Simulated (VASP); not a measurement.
# HfOs (Pm-3m) in VASP: a series of runs

HfOs is run at these levels: PBEsol; tasks: electric field gradients.

Program: VASP 6.6.1. These are calculated values, not measurements. Logs are shortened: lines on timing, memory, paths and dates and some standing lists are left out, and cuts for length are marked.

## 1. The cell of the first run

Symmetry: Pm-3m, No. 221, cubic system. Conventional cell: a = 3.228 Å, b = 3.228 Å, c = 3.228 Å, α = 90.00°, β = 90.00°, γ = 90.00°. Hf (site symmetry m-3m) has 8 Os at 2.80 Å and 6 Hf at 3.23 Å within 3.7 Å. Within 3.7 Å of Os (site symmetry m-3m) lie 8 Hf at 2.80 Å and 6 Os at 3.23 Å.

## 2. Electric field gradients, PBEsol (16.82 Å³/atom)

The input, INCAR:

```
PREC = Accurate ; ENCUT = 520
EDIFF = 1E-8 ; ISMEAR = -1
SIGMA = 0.05 ; LREAL = False
LASPH = True ; NELM = 60
ALGO = Normal ; ISIF = 2
LWAVE = False ; LCHARG = False
GGA = PS ; LEFG = True
NBANDS = 16
```

The input, KPOINTS:

```
Automatic mesh
0
Gamma
  10 10 10
```

The input, POSCAR:

```
HfOs
1.0
    3.2281671432      0.0000000000      0.0000000000
    0.0000000000      3.2281671432      0.0000000000
    0.0000000000      0.0000000000      3.2281671432
Hf Os
1 1
Direct
    0.0000000000      0.0000000000      0.0000000000
    0.5000000000      0.5000000000      0.5000000000
```

Potentials or basis: VASP PAW PBE potentials, release 64 (Hf_pv, Os).

Launch:

```console
$ cat potpaw_PBE.64/Hf_pv/POTCAR potpaw_PBE.64/Os/POTCAR > POTCAR
$ mpirun -np 1 vasp_std > vasp.out
```

OUTCAR:

```text
PREC = Accurate
   ENCUT = 520
   EDIFF = 1E-8
   ISMEAR = -1
   LREAL = False
   LASPH = True
   NELM = 60
   ISIF = 2
   GGA = PS

 ion  position               nearest neighbor table
   1  0.000  0.000  0.000-   2 2.80   2 2.80   2 2.80   2 2.80   2 2.80   2 2.80   2 2.80   2 2.80

   2  0.500  0.500  0.500-   1 2.80   1 2.80   1 2.80   1 2.80   1 2.80   1 2.80   1 2.80   1 2.80

  LATTYP: Found a simple cubic cell.
 ALAT       =     3.2281671432

  Lattice vectors:

 A1 = (   3.2281671432,   0.0000000000,   0.0000000000)
 A2 = (   0.0000000000,   3.2281671432,   0.0000000000)
 A3 = (   0.0000000000,   0.0000000000,   3.2281671432)

Analysis of symmetry for initial positions (statically):
=====================================================================
 Subroutine PRICEL returns:
 Original cell was already a primitive cell.

 Routine SETGRP: Setting up the symmetry group for a
 simple cubic supercell.

 Subroutine GETGRP returns: Found 48 space group operations
 (whereof 48 operations were pure point group operations)
 out of a pool of 48 trial point group operations.

The static configuration has the point symmetry O_h .

Analysis of symmetry for dynamics (positions and initial velocities):
=====================================================================
 Subroutine PRICEL returns:
 Original cell was already a primitive cell.

 Routine SETGRP: Setting up the symmetry group for a
 simple cubic supercell.

 Subroutine GETGRP returns: Found 48 space group operations
 (whereof 48 operations were pure point group operations)
 out of a pool of 48 trial point group operations.

The dynamic configuration has the point symmetry O_h .

 Subroutine INISYM returns: Found 48 space group operations
 (whereof 48 operations are pure point group operations),
 and found     1 'primitive' translations

----------------------------------------------------------------------------------------

                                     Primitive cell

  volume of cell :      33.6409

  direct lattice vectors                    reciprocal lattice vectors
     3.228167143  0.000000000  0.000000000     0.309773303  0.000000000  0.000000000
     0.000000000  3.228167143  0.000000000     0.000000000  0.309773303  0.000000000
     0.000000000  0.000000000  3.228167143     0.000000000  0.000000000  0.309773303

  length of vectors
     3.228167143  3.228167143  3.228167143     0.309773303  0.309773303  0.309773303

  position of ions in fractional coordinates (direct lattice)
     0.000000000  0.000000000  0.000000000
     0.500000000  0.500000000  0.500000000

  ion indices of the primitive-cell ions
   primitive index   ion index
                 1           1
                 2           2

----------------------------------------------------------------------------------------

 KPOINTS: Automatic mesh

Automatic generation of k-mesh.
 Grid dimensions read from file:
 generate k-points for:   10   10   10

 Generating k-lattice:

  Cartesian coordinates                     Fractional coordinates (reciprocal lattice)
     0.030977330  0.000000000  0.000000000     0.100000000  0.000000000  0.000000000
     0.000000000  0.030977330  0.000000000     0.000000000  0.100000000  0.000000000
     0.000000000  0.000000000  0.030977330     0.000000000  0.000000000  0.100000000

  Length of vectors
     0.030977330  0.030977330  0.030977330

  Shift w.r.t. Gamma in fractional coordinates (k-lattice)
     0.000000000  0.000000000  0.000000000

 Subroutine IBZKPT returns following result:
 ===========================================

 Found     56 irreducible k-points:

 Following reciprocal coordinates:
            Coordinates               Weight
  0.000000  0.000000  0.000000      1.000000
  0.100000  0.000000  0.000000      6.000000
  0.200000  0.000000  0.000000      6.000000
  0.300000  0.000000  0.000000      6.000000
  0.400000  0.000000  0.000000      6.000000
  0.500000  0.000000  0.000000      3.000000
[... 16 lines left out ...]
  0.200000  0.100000  0.100000     24.000000
  0.300000  0.100000  0.100000     24.000000
 [... further k-points ...]
   k-points           NKPTS =     56   k-points in BZ     NKDIM =     56   number of bands    NBANDS=     16
   number of dos      NEDOS =    301   number of ions     NIONS =      2
   total plane-waves  NPLWV =  13824
   dimension x,y,z NGX =    24 NGY =   24 NGZ =   24
   dimension x,y,z NGXF=    48 NGYF=   48 NGZF=   48
   ions per type =               1   1
   NGX,Y,Z   is equivalent  to a cutoff of  12.36, 12.36, 12.36 a.u.
   NGXF,Y,Z  is equivalent  to a cutoff of  24.72, 24.72, 24.72 a.u.
 SYSTEM =  unknown system
   PREC   = accura    normal or accurate (medium, high low for compatibility)
   ISTART =      0    job   : 0-new  1-cont  2-samecut
   ICHARG =      2    charge: 1-file 2-atom 10-const
   ISPIN  =      1    spin polarized calculation?
   LNONCOLLINEAR =      F non collinear calculations
   LSORBIT =      F    spin-orbit coupling
   LASPH  =      T    aspherical Exc in radial PAW
   ENCUT  =  520.0 eV  38.22 Ry    6.18 a.u.   6.00  6.00  6.00*2*pi/ulx,y,z
   NELM   =     60;   NELMIN=  2; NELMDL= -5     # of ELM steps
   EDIFF  = 0.1E-07   stopping-criterion for ELM
   LREAL  =      F    real-space projection
   EDIFFG = 0.1E-06   stopping-criterion for IOM
   NSW    =      0    number of steps for IOM
   IBRION =     -1    ionic relax: 0-MD 1-quasi-New 2-CG
   NFREE  =      0    steps in history (QN), initial steepest desc. (CG)
   ISIF   =      2    stress and relaxation
   ISYM   =      2    0-nonsym 1-usesym 2-fastsym
   POTIM  = 0.5000    time-step for ionic-motion
   TEBEG  =    0.0;   TEEND  =   0.0 temperature during run
   PSTRESS=    0.0 pullay stress
   NELECT =      18.0000    total number of electrons
   NUPDOWN=      -1.0000    fix difference up-down
   EMIN   =  10.00;   EMAX   =-10.00  energy-range for DOS
   EFERMI =   0.00;   METHOD = LEGACY
   ISMEAR =    -1;   SIGMA  =   0.05  broadening in eV -4-tet -1-fermi 0-gaus
   EFERMI_NEDOS =   21; number of points for ismear=-14 and -15
   IALGO  =     38    algorithm
   IMIX   =      4    mixing-type and parameters
     AMIX     =   0.40;   BMIX     =  1.00
     AMIX_MAG =   1.60;   BMIX_MAG =  1.00
  volume/ion in A,a.u.               =      16.82       113.51
  Fermi-wavevector in a.u.,A,eV,Ry     =   1.329055  2.511550 24.033160  1.766387
  Thomas-Fermi vector in A             =   2.458246
   LORBIT       =      0    0 simple, 1 ext, 2 COOP (PROOUT), +10 PAW based schemes
   GGA     = PS    functional components
   LHFCALC =     F    Hartree Fock is set to
   AEXX    =    0.0000 exact exchange contribution
   IVDW    =     0    specifies the selected vdW correction
   LEPSILON=     F    determine dielectric tensor
   LRPA    =     F    only Hartree local field effects (RPA)
 non-spin polarized calculation
  energy-cutoff  :      520.00
  volume of cell :       33.64
 maximum number of plane-waves:       925
   NGX = 13   NGY = 13   NGZ = 13

 number of electron      18.0000001 magnetization

 Free energy of the ion-electron system (eV)
  ---------------------------------------------------
  ext. energy  EPLUGINS =         0.00000000
  ---------------------------------------------------
  free energy    TOTEN  =       -24.14317465 eV

  energy without entropy =      -24.13971882  energy(sigma->0) =      -24.14144673

 E-fermi :   7.0973     XC(G=0): -12.9251

 val. band max:        7.0123914538   @ k =   0.4000   0.1000   0.0000
 cond. band min:       7.1253614366   @ k =   0.5000   0.4000   0.1000
 fundamental gap:      0.1129699828
 Fermi energy:         7.0972795398

 k-point     1 :       0.0000    0.0000    0.0000
  band No.  band energies     occupation
      1     -23.2042      2.00000
      2     -23.2042      2.00000
      3     -23.2042      2.00000
      4      -2.0484      2.00000
      5       1.6386      2.00000
      6       1.6386      2.00000
[... 8 lines left out ...]
     15      15.1934      0.00000
     16      15.1934      0.00000
[... 419 lines left out ...]
 k-point    24 :       0.3000    0.1000    0.1000
  band No.  band energies     occupation
      1     -23.4738      2.00000
      2     -23.2273      2.00000
      3     -23.2272      2.00000
      4       0.1701      2.00000
      5       2.7429      2.00000
      6       2.9635      2.00000
[... 8 lines left out ...]
     15      13.8768      0.00000
     16      19.0682      0.00000

 [... further k-points ...]

------------------------ aborting loop because EDIFF is reached ----------------------------------------

  FORCE on cell =-STRESS in cart. coord.  units (eV):
  Direction    XX          YY          ZZ          XY          YZ          ZX
  --------------------------------------------------------------------------------------
  -------------------------------------------------------------------------------------
  Total       -0.4669679     -0.4669679     -0.4669679     -0.0000000     -0.0000000      0.0000000
  in kB      -22.2397336    -22.2397336    -22.2397336     -0.0000000     -0.0000000      0.0000000
  external PRESSURE =     -22.2397336 kB  Pullay stress =       0.0000000 kB

 VOLUME and BASIS-vectors are now :
 -----------------------------------------------------------------------------
  energy-cutoff  :      520.00
  volume of cell :       33.64
      direct lattice vectors                 reciprocal lattice vectors
     3.228167143  0.000000000  0.000000000     0.309773303  0.000000000  0.000000000
     0.000000000  3.228167143  0.000000000     0.000000000  0.309773303  0.000000000
     0.000000000  0.000000000  3.228167143     0.000000000  0.000000000  0.309773303

 POSITION                                       TOTAL-FORCE (eV/Angst)
 -----------------------------------------------------------------------------------
      0.00000      0.00000      0.00000         0.000000      0.000000      0.000000
      1.61408      1.61408      1.61408         0.000000      0.000000      0.000000
 -----------------------------------------------------------------------------------
    total drift:                                0.000000      0.000000     -0.000000

  FREE ENERGIE OF THE ION-ELECTRON SYSTEM (eV)
  ---------------------------------------------------
  free  energy   TOTEN  =       -24.1431746493 eV

  energy  without entropy=      -24.1397188157  energy(sigma->0) =      -24.14144673

 Electric field gradients (V/A^2)
---------------------------------------------------------------------
 ion       V_xx      V_yy      V_zz      V_xy      V_xz      V_yz
---------------------------------------------------------------------
   1       0.000    -0.000     0.000     0.000     0.000     0.000
   2      -0.000    -0.000     0.000     0.000     0.000     0.000
---------------------------------------------------------------------

 Electric field gradients after diagonalization (V/A^2)
 (convention: |V_zz| > |V_xx| > |V_yy|)
----------------------------------------------------------------------
 ion       V_xx      V_yy      V_zz     asymmetry (V_yy - V_xx)/ V_zz
----------------------------------------------------------------------
   1       0.000     0.000    -0.000       0.484
   2      -0.000     0.000    -0.000      -1.020
----------------------------------------------------------------------

           NMR quadrupolar parameters

 Cq : quadrupolar parameter    Cq=e*Q*V_zz/h
 eta: asymmetry parameters     (V_yy - V_xx)/ V_zz
 Q  : nuclear electric quadrupole moment in mb (millibarn)
----------------------------------------------------------------------
 ion       Cq(MHz)       eta       Q (mb)
----------------------------------------------------------------------
   1      -0.000       0.484       1.000
   2      -0.000      -1.020       1.000
----------------------------------------------------------------------
```

Wall time 10 s (1 thread of Intel Xeon 6975P-C (Granite Rapids), shared host); peak memory 0.16 GiB.

Results:

* Free energy: -24.1432 eV
* Pressure: -2.2 GPa
* Band gap on the k mesh: zero (bands 9 and 10 overlap by 1.37 eV)
* Largest electric field gradient by atom: zero within the noise of the run

Levels at points of the mesh, in eV from the Fermi level:
| k point | band 7 | band 8 | band 9 | band 10 | band 11 | band 12 |
| --- | --- | --- | --- | --- | --- | --- |
| (0.00, 0.00, 0.00) | -1.65 | -1.65 | -1.65 | 2.47 | 2.47 | 6.10 |
| (0.50, 0.00, 0.00) | -1.84 | -1.84 | -1.03 | -0.73 | 1.02 | 1.32 |
| (0.50, 0.50, 0.00) | -3.46 | 0.47 | 0.64 | 0.83 | 0.83 | 3.27 |
| (0.50, 0.50, 0.50) | -2.13 | -2.13 | -2.13 | 0.57 | 0.57 | 4.20 |

Caveat: the PAW data sets were made with another functional, which shifts forces and pressure a little; spin-orbit coupling is left out, which moves the levels of the heavy elements.

## 3. Electric field gradients, PBEsol

This run uses another cell than the first one, of 16.99 Å³/atom.

The input, INCAR:

```
PREC     = Accurate       # precision mode
ENCUT    = 520            # plane-wave cutoff, eV
EDIFF    = 1E-8           # SCF threshold, eV
ISMEAR   = -1             # smearing method
SIGMA    = 0.05           # smearing width, eV
LREAL    = False          # projectors in reciprocal space
LASPH    = True           # aspherical terms in the spheres
NELM     = 80             # most SCF steps
ALGO     = Normal         # electronic algorithm
ISIF     = 2              # what is computed and relaxed
LWAVE    = False          # write WAVECAR
LCHARG   = False          # write CHGCAR
GGA      = PS             # functional
LEFG     = True         
NBANDS   = 16             # bands
```

The input, KPOINTS:

```
regular mesh
0
Gamma
  10 10 10
```

The input, POSCAR:

```
HfOs
1.0
    3.2390000000      0.0000000000      0.0000000000
    0.0000000000      3.2390000000      0.0000000000
    0.0000000000      0.0000000000      3.2390000000
Hf Os
1 1
Direct
    0.0000000000      0.0000000000      0.0000000000
    0.5000000000      0.5000000000      0.5000000000
```

Potentials or basis: VASP PAW PBE potentials, release 64 (Hf_pv, Os).

Launch:

```console
$ cat potpaw_PBE.64/Hf_pv/POTCAR potpaw_PBE.64/Os/POTCAR > POTCAR
$ mpirun -np 1 vasp_std > vasp.out
```

OUTCAR:

```text
PREC = Accurate
   ENCUT = 520
   EDIFF = 1E-8
   ISMEAR = -1
   LREAL = False
   LASPH = True
   NELM = 80
   ISIF = 2
   GGA = PS

 ion  position               nearest neighbor table
   1  0.000  0.000  0.000-   2 2.81   2 2.81   2 2.81   2 2.81   2 2.81   2 2.81   2 2.81   2 2.81

   2  0.500  0.500  0.500-   1 2.81   1 2.81   1 2.81   1 2.81   1 2.81   1 2.81   1 2.81   1 2.81

  LATTYP: Found a simple cubic cell.
 ALAT       =     3.2390000000

  Lattice vectors:

[... 669 lines left out ...]
  ---------------------------------------------------
  free  energy   TOTEN  =       -24.1361799897 eV

  energy  without entropy=      -24.1325139244  energy(sigma->0) =      -24.13434696

 Electric field gradients (V/A^2)
---------------------------------------------------------------------
 ion       V_xx      V_yy      V_zz      V_xy      V_xz      V_yz
---------------------------------------------------------------------
   1      -0.000    -0.000     0.000     0.000    -0.000     0.000
   2      -0.000    -0.000     0.000    -0.000     0.000    -0.000
---------------------------------------------------------------------

 Electric field gradients after diagonalization (V/A^2)
 (convention: |V_zz| > |V_xx| > |V_yy|)
----------------------------------------------------------------------
 ion       V_xx      V_yy      V_zz     asymmetry (V_yy - V_xx)/ V_zz
----------------------------------------------------------------------
   1      -0.000    -0.000     0.000       0.214
   2      -0.000    -0.000     0.000       0.138
----------------------------------------------------------------------

           NMR quadrupolar parameters

 Cq : quadrupolar parameter    Cq=e*Q*V_zz/h
 eta: asymmetry parameters     (V_yy - V_xx)/ V_zz
 Q  : nuclear electric quadrupole moment in mb (millibarn)
----------------------------------------------------------------------
 ion       Cq(MHz)       eta       Q (mb)
----------------------------------------------------------------------
   1       0.000       0.214       1.000
   2       0.000       0.138       1.000
----------------------------------------------------------------------
```

stdout:

```text
POSCAR found type information on POSCAR HfOs
 POSCAR found :  2 types and       2 ions
 scaLAPACK will be used
 -----------------------------------------------------------------------------
|                                                                             |
|                                                                             |
|     You enforced a specific xc type in the INCAR file but a different       |
|     I HOPE YOU KNOW WHAT YOU ARE DOING!                                     |
|                                                                             |
 -----------------------------------------------------------------------------

 LDA part: xc-table for (Slater+PW92), standard interpolation
 POSCAR, INCAR and KPOINTS ok, starting setup
 FFT: planning ... GRIDC
 FFT: planning ... GRID_SOFT
 FFT: planning ... GRID
 WAVECAR not read
 entering main loop
ion   1

ion   2
```

It took 9 s on 1 thread of Intel Xeon 6975P-C (Granite Rapids), shared host; peak memory 0.16 GiB.

Results:

| Property | Result |
| --- | --- |
| Free energy | -24.1362 eV |
| Pressure | -4.5 GPa |
| Band gap on the k mesh | zero (bands 9 and 10 overlap by 1.34 eV) |
| Largest electric field gradient by atom | zero within the noise of the run |

Levels at points of the mesh, in eV from the Fermi level:
| k point | band 5 | band 6 | band 7 | band 8 | band 9 | band 10 | band 11 | band 12 | band 13 | band 14 |
| --- | --- | --- | --- | --- | --- | --- | --- | --- | --- | --- |
| (0.00, 0.00, 0.00) | -5.38 | -5.38 | -1.63 | -1.63 | -1.63 | 2.45 | 2.45 | 6.03 | 6.03 | 6.03 |
| (0.50, 0.00, 0.00) | -4.56 | -3.65 | -1.82 | -1.82 | -0.99 | -0.72 | 0.99 | 1.32 | 1.32 | 4.10 |
| (0.50, 0.50, 0.00) | -5.65 | -3.41 | -3.41 | 0.46 | 0.62 | 0.80 | 0.80 | 3.24 | 6.07 | 6.35 |
| (0.50, 0.50, 0.50) | -3.24 | -3.24 | -2.10 | -2.10 | -2.10 | 0.56 | 0.56 | 4.13 | 6.29 | 6.29 |

Caveat: the pressure is far from zero, so the cell isn’t at rest at this level; the potentials were made for another functional, which shifts forces and pressure; spin-orbit coupling is left out, which moves the levels of the heavy elements.

(Part 1 of 2 ends here.)
